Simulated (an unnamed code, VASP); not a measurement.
# AlN in two plane-wave programs, part 2 of 2

Aim: how closely do two programs agree when they are given the same cell, functional and k mesh? The cell is taken from a series of runs on this material, whose earlier steps may have relaxed, scaled, displaced or heated it; both programs get it as it stands.

VASP 6.6.1 and the unnamed code.

So far: Set-up; VASP: zone-centre phonons, LDA.

### 3. The unnamed code: zone-centre phonons, LDA

Level of this step: the unnamed code beside VASP: Kohn-Sham DFT, plane waves, LDA (unnamed code).

The unnamed code runs on its PAW soft_1 files.

The same cell, functional (in two slightly different forms) and mesh now go to the unnamed code, which takes its cutoff from its data sets.

input.yaml reads:

```yaml
crystal:
  lattice:
    - [0.0, 1.9848415363, 1.9848415363]
    - [1.9848415363, 0.0, 1.9848415363]
    - [1.9848415363, 1.9848415363, 0.0]
  atoms:
    - { symbol: Al, position: [0.5, 0.5, 0.5] }
    - { symbol: "N", position: [0.0, 0.0, 0.0] }
kpoints:
  mp_grid: { grid: [12, 12, 12] }
hamiltonian:
  xc: lda
  pseudopotentials: { kind: paw, paw: { folder: soft_1 }, xc_functional: pbe }
scf:
  occupations: { method: fixed }
output:
  eigenvalues: true
phonons:
  method: dfpt
  dielectric: true
  rigid_motions: translations
  qmesh: [4, 4, 4]
  temperatures: { t_max: 1000, t_step: 50 }
  qpath:
    path:
      - [[0.0, 0.0, 0.0], [0.5, 0.0, 0.5], [0.625, 0.25, 0.625]]
      - [[0.375, 0.375, 0.75], [0.0, 0.0, 0.0], [0.5, 0.5, 0.5], [0.5, 0.25, 0.75], [0.5, 0.0, 0.5]]
    npoints: 10
```

On the command line:

```
$ dft run input.yaml --threads 4 --pin off --max-ram 10240MiB --backend cpu --events-out ev --progress --plain --runs-dir out
```

Numbers of over 12 decimals in the logs are rounded to 6 here.

Log:

```text
Engine: dft, aarch64-unknown-linux-gnu
Pseudopotentials: kind: paw
Pseudopotential: Al, paw, valence charge 3, recommended cutoff 420 eV (normal), soft_1/Al.paw
Pseudopotential: N, paw, valence charge 5, recommended cutoff 420 eV (normal), soft_1/N.paw
Functional definition: SPW92
  exchange = slater_x
  correlation = pw_c
Crystal: 2 atoms, lattice volume = 15.639 Å³
Basis set: ecut = 420 eV, 331 PW (Γ), exchange–correlation on 40×40×40 points (8 copies of the dense FFT grid, shifted against one another)
Bands: 8, of which v1, the nominal top of the filled ones, is band 4 counted from 1 (3 counted from 0)
Symmetry: 48 space group operations
k-points: 163 of 1728 (irreducible under 8 space group operations, time reversal used)
Non-local potential: Al, projectors of the file, l = 0: 2, l = 1: 2, l = 2: 1
Non-local potential: N, projectors of the file, l = 0: 2, l = 1: 2, l = 2: 1
PAW form: soft (Blöchl's): semilocal exchange-correlation on the pseudo side does not see the compensation charge
PAW frozen core: Al, regenerated for the run's functional, and the local potential with it (the file was generated under x = pbe(κ = 0.804, μ = 0.219515), c = pbe(β = 0.066725))
PAW frozen core: N, regenerated for the run's functional, and the local potential with it (the file was generated under x = pbe(κ = 0.804, μ = 0.219515), c = pbe(β = 0.066725))
PAW one-centre angular grid: Al, 110 points (default); XC on 64 Gauss nodes
PAW one-centre angular grid: N, 110 points (default); XC on 64 Gauss nodes
Initial density: superposition of atomic densities (chi_scale 0.1, normalization cell, long waves kept (reshape's long-wave potential 0.00 eV rms))
Initial wavefunctions: pseudopotential atomic-orbital guess
Functional: x = slater, c = lda
SCF iter   1: F=—  HF=-890.793745 eV  |F-HF|=—  |Δ(HF+E_count)|=         —  Δρ=1.37e-1  dr2=3.16e0  ethr=3.10e-3  ⟨swp⟩=4.0  Hψ=8146  notcnv=0  defer=241
preconditioner: auto → none  [insulator: Δε(μ)=7.055 eV  Ē_g=18.187 eV  n_scr=0 (ndim 8)  ℏωp=26.6 eV  f_vac=0.000  ε∞_Penn≈3.1]
SCF iter   2: F=—  HF=-889.767496 eV  |F-HF|=—  |Δ(HF+E_count)|=    1.03e0  Δρ=6.25e-2  dr2=3.12e-1  ethr=3.10e-3  ⟨swp⟩=2.8  Hψ=4064  notcnv=0  defer=103
SCF iter   3: F=—  HF=-889.665092 eV  |F-HF|=—  |Δ(HF+E_count)|=   1.02e-1  Δρ=2.02e-2  dr2=3.03e-2  ethr=3.10e-3  ⟨swp⟩=2.3  Hψ=2335  notcnv=0  defer=293
SCF iter   4: F=—  HF=-889.650117 eV  |F-HF|=—  |Δ(HF+E_count)|=   1.50e-2  Δρ=6.77e-4  dr2=2.58e-5  ethr=3.79e-4  ⟨swp⟩=2.0  Hψ=1606  notcnv=0  defer=313
SCF iter   5: F=—  HF=-889.650115 eV  |F-HF|=—  |Δ(HF+E_count)|=   1.87e-6  Δρ=1.15e-4  dr2=8.07e-7  ethr=3.22e-7  ⟨swp⟩=2.4  Hψ=1951  notcnv=0  defer=111
SCF iter   6: F=—  HF=-889.650115 eV  |F-HF|=—  |Δ(HF+E_count)|=   7.41e-8  Δρ=6.36e-6  dr2=2.25e-9  ethr=1.01e-8  ⟨swp⟩=1.8  Hψ=1635  notcnv=0  defer=4
SCF iter   7: F=-889.650115 eV  HF=-889.650115 eV  |F-HF|=3.87e-12  |Δ(HF+E_count)|=  6.03e-10  Δρ=2.91e-7  dr2=7.70e-12  ethr=1.25e-12  ⟨swp⟩=6.5  Hψ=7177  notcnv=0
SCF 1 converged in 7 iterations: F = -889.650115 eV  dr2 = 7.70e-12
  greatest PAW one-centre occupation: 0.782 electrons in one spin orbital (limit 2), on the N atom at site 1 (counted from 0), in its partial waves of l = 0
NSCF: frozen V_eff on 1 k-points
DFPT response loops at Γ: preconditioner auto → none (the input reference at scf.mixing.eps_inf says where Resta's filter doesn't serve); β = 0.50; Broyden in place of MSR1
NSCF: frozen V_eff on 72 k-points
NSCF: frozen V_eff on 1872 k-points
DFPT response loops at q = (0, 0, 0.25) (fractional): mixed as the last ones told, above
NSCF: frozen V_eff on 952 k-points
DFPT response loops at q = (0, 0, -0.5) (fractional): mixed as the last ones told, above
NSCF: frozen V_eff on 1020 k-points
DFPT response loops at q = (0, 0.25, 0.25) (fractional): mixed as the last ones told, above
NSCF: frozen V_eff on 3456 k-points
DFPT response loops at q = (0, 0.25, -0.5) (fractional): mixed as the last ones told, above
NSCF: frozen V_eff on 1872 k-points
DFPT response loops at q = (0, 0.25, -0.25) (fractional): mixed as the last ones told, above
NSCF: frozen V_eff on 560 k-points
DFPT response loops at q = (0, -0.5, -0.5) (fractional): mixed as the last ones told, above
NSCF: frozen V_eff on 1020 k-points
DFPT response loops at q = (0.25, -0.5, -0.25) (fractional): mixed as the last ones told, above
SCF converged after 7 iterations
Free energy (F): -889.650115 eV
Harris-Foulkes:  -889.650115 eV  (|F-HF|=3.87e-12)
Internal energy: -889.650115 eV  (E = F + TS)
E sigma→0 (E₀):  -889.650115 eV
Fermi energy:    11.731237 eV
--- Per-component energies (eV) ---
  E_band       = 41.571238
  E_kinetic    = 162.493161
  E_local      = -150.816489  (includes V_loc(G=0)·N_el)
  E_nonlocal   = 45.734483
  E_hartree    = 59.693509
  E_xc         = -100.253050
  E_vxc        = -109.652236  (∫ρ·V_xc dr)
  E_paw        = -564.615336  (= ΣΔE_a)
  E_vpaw       = -25.575629  (= ΣTr[D̂ρ^β])
  E_aug_tail   = 0.000897  (compensation charges beyond the density's cutoff)
  E_ewald      = -342.023050
  E_core_change = 0.135761  (= ΣΔE_core)
  E_smearing   = -0.000000  (= −TS)
  E_closure    = 0.000000  (closes the sum)
  Σ components = -889.650115   (vs F -889.650115, Δ=0.00e0)
--- Band table (eV; the first three rows and the last of 163) ---
  k-point 0: bands = ["-6.1713", "11.7312", "11.7312", "11.7312", "18.3007", "23.8686", "23.8686", "23.8686"]
  k-point 1: bands = ["-6.0198", "11.0057", "11.6352", "11.6352", "18.7232", "23.2024", "24.1072", "24.1072"]
  k-point 2: bands = ["-5.5736", "9.3131", "11.3872", "11.3872", "19.2777", "22.6255", "24.5121", "24.5121"]
  k-point 162: bands = ["-1.3512", "5.7059", "5.7059", "7.6434", "20.2582", "22.6345", "22.6345", "24.5113"]
--- Phonons (Γ-DFPT): 2 representative perturbations + reference, on 163 of 1728 k-points (Σ response iterations 7) ---
  k mesh reduced under 8 symmetry operations, with k and −k counted as one. Each operation leaves every solved perturbation unchanged. A smaller set is not considered because the run solves the response to a homogeneous field
  ASR residual: 2.070e-4 → 0.000e0 eV/Å²; symmetrization residual: 2.965e-7 eV/Å²
  ASR residual per site (eV/Å²): 2.57e-5 2.07e-4
  Γ frequencies (cm⁻¹): 0.00 0.00 0.00 516.03 516.03 516.03
  ε∞ (high-frequency dielectric tensor):
        4.950613    -0.000000     0.000000
        0.000000     4.950613    -0.000000
        0.000000     0.000000     4.950613
  ε⁰ (static dielectric tensor: ions relaxed, cell fixed):
       15.943230    -0.000000     0.000000
       -0.000000    15.943230    -0.000000
        0.000000    -0.000000    15.943230
  ε⁰ − ε∞ (ionic part):
       10.992617    -0.000000    -0.000000
       -0.000000    10.992617    -0.000000
       -0.000000    -0.000000    10.992617
  softest optical mode at Γ: 516.03 cm⁻¹; the repairs (sum rule, projections) moved no ω² at Γ by more than (2.01 cm⁻¹)²
  Born effective charges Z* (e; rows j = field, columns β = displacement):
    site 0:
         2.92881    0.00000    0.00000
        -0.00000    2.92881   -0.00000
        -0.00000   -0.00000    2.92881
    site 1:
        -2.92881   -0.00000    0.00000
         0.00000   -2.92881    0.00000
         0.00000    0.00000   -2.92881
  Z* charge neutrality: 2.906e-6 e pre-enforcement
  k-mesh period / interband length: 33.7 Å / 1.62 Å = 20.80 at k = (0.0000, -0.5000, -0.5000), direct gap 7.967 eV — 14 or more, which is no proof of convergence
  optical modes at Γ without the LO–TO term, one row a degenerate level:
      ω (cm⁻¹)  modes    IR ((D/Å)²/amu)
        516.03      3            64.3895
  optical modes at Γ + LO–TO along q̂ = [1.0000, 0.0000, 0.0000]:
      ω (cm⁻¹)  modes    IR ((D/Å)²/amu)
        516.03      2            42.9264
        926.04      1            21.4632
  optical modes at Γ + LO–TO along q̂ = [0.0000, 1.0000, 0.0000]:
      ω (cm⁻¹)  modes    IR ((D/Å)²/amu)
        516.03      2            42.9264
        926.04      1            21.4632
  optical modes at Γ + LO–TO along q̂ = [0.0000, 0.0000, 1.0000]:
      ω (cm⁻¹)  modes    IR ((D/Å)²/amu)
        516.03      2            42.9264
        926.04      1            21.4632
--- Phonons (arbitrary-q DFPT): 8 irreducible q on the 4×4×4 mesh ---
  q = [0.0000, 0.0000, 0.0000] (star 1, of the zone-centre solve; hermiticity 6.57e-8, symmetrization 3.93e-15): -0.00 -0.00 -0.00 516.03 516.03 516.03
  q = [0.0000, 0.0000, 0.2500] (star 8, 2 solved perturbations on 936 of 1728 k-point pairs; hermiticity 3.23e-8, symmetrization 1.86e-14): 232.66 232.66 448.67 511.53 511.53 890.79
  q = [0.0000, 0.0000, -0.5000] (star 4, 2 solved perturbations on 476 of 1728 k-point pairs; hermiticity 5.60e-9, symmetrization 2.80e-9): 331.71 331.71 490.23 490.23 707.34 792.80
  q = [0.0000, 0.2500, 0.2500] (star 6, 4 solved perturbations in 1608 linear systems a pass and spin channel, the states on 510 of 1728 k-point pairs; hermiticity 2.83e-8, symmetrization 5.73e-15): 280.98 280.98 415.79 570.74 570.74 815.76
  q = [0.0000, 0.2500, -0.5000] (star 24, 4 solved perturbations in 5328 linear systems a pass and spin channel, the states on 1728 of 1728 k-point pairs; hermiticity 3.56e-8, symmetrization 2.69e-9): 337.86 391.06 544.27 565.51 637.68 767.48
  q = [0.0000, 0.2500, -0.2500] (star 12, 4 solved perturbations in 2892 linear systems a pass and spin channel, the states on 936 of 1728 k-point pairs; hermiticity 3.87e-8, symmetrization 6.77e-15): 316.71 392.82 510.19 533.77 648.61 792.71
  q = [0.0000, -0.5000, -0.5000] (star 3, 4 solved perturbations in 886 linear systems a pass and spin channel, the states on 280 of 1728 k-point pairs; hermiticity 2.43e-8, symmetrization 1.28e-10): 345.13 345.13 496.98 616.25 616.25 762.47
  q = [0.2500, -0.5000, -0.2500] (star 6, 4 solved perturbations in 1544 linear systems a pass and spin channel, the states on 510 of 1728 k-point pairs; hermiticity 3.02e-8, symmetrization 1.05e-10): 417.83 443.54 443.54 636.97 704.85 704.85
  sum rule: each row above includes the acoustic sum rule's correction from the zone centre's row sums; it moved no ω² by more than (2.00 cm⁻¹)²
  mesh force constants: q→R imaginary residual 2.07e-18; ASR residual 2.070e-4 → 0.000e0 eV/Å²; symmetrization residual 1.066e-14 eV/Å²
  interpolated dispersion: 63 rows × 6 modes
  density of states and harmonic sums: on the 28×28×28 q-mesh, interpolated from the force constants of a 4×4×4 supercell (with the dipole–dipole term)
  largest difference from the sums on the solved wave vectors: F 6.15e-3 eV, S 1.03e-5 and C_V 3.90e-6 eV/K
  zero-point energy: 0.194662 eV/cell   skipped modes (ω ≤ 0): 3   left out of the sums: 2.28e-5 of the cell's modes: C_V's classical limit lies that fraction below 3 k_B per atom; for a crystal, a wire or a layer, F and S can be off by more, and a phonons.interpolated_qmesh denser along its periods is the remedy for the sampling
```

The job ended after 34 s (4 threads of Arm Neoverse V1, shared host; peak memory 0.77 GiB).

Reading the cycles: dr2 is the Hartree energy of the density residual (eV), the measure of convergence; HF is the Harris–Foulkes estimate of the energy, which meets the free energy F at convergence.

### 4. Side by side

Known differences besides the potentials themselves: the two LDA forms differ slightly; fixed occupations in the unnamed code, narrow Gaussian smearing in VASP; VASP's run holds the zone centre alone; the cutoff is 420 eV in the unnamed code and 600 eV in VASP; VASP's log shows a relativistic correction to its local exchange, the unnamed code's none. Total energies have different zeros and are not compared.

Compared:

| quantity | unnamed code | VASP | difference |
| --- | --- | --- | --- |
| ε∞ xx | 4.95 | 4.94 | +0.23 % |
| ε∞ yy | 4.95 | 4.94 | +0.23 % |
| ε∞ zz | 4.95 | 4.94 | +0.23 % |
| Born charge of Al1 (mean of the diagonal) (e) | 2.93 | 2.91 | +0.02 |
| Born charge of N2 (mean of the diagonal) (e) | -2.93 | -2.91 | -0.02 |
| optical mode 1 to 3 (cm⁻¹) | 516.0 | 523.3 | -1.38 % |

Modes are paired by rising frequency, not by their patterns, so a pair may set unlike modes beside each other; they are those without the splitting of longitudinal modes.

### 5. Results

```yaml
r_m_s_difference_of_the_optical_zone_centre_modes_each_program_s_sorted_by_frequency_zone_centre_phonons_lda: 7.2 cm⁻¹
difference_in_optical_mode_1_to_3_zone_centre_phonons_lda: -1.4 %
```

In words: The r.m.s. difference of the optical zone-centre modes, each program's sorted by frequency is 7.2 cm⁻¹ (zone-centre phonons, LDA). Among the rows given in per cent, the largest difference of the zone-centre phonons, LDA pair is in optical mode 1 to 3, -1.4 %. Such differences can come from data sets, numerical settings and the points named under the comparisons, not from the functional's error against experiment.

[Lines on the potential files, build, host, timing and source positions are cut from VASP's logs without a mark.]

[Logs are printed without paths, hosts, clocks, repeated set-up lines and the standing remarks that a program may print on its own settings, such as how far it seeks lower states.]

[Hosts, paths, dates, database ids (printed as entryN), source tags and the programs' standing remarks are cut or masked in the printed files.]

[VASP runs that did not converge can be left out without a line of their own.]
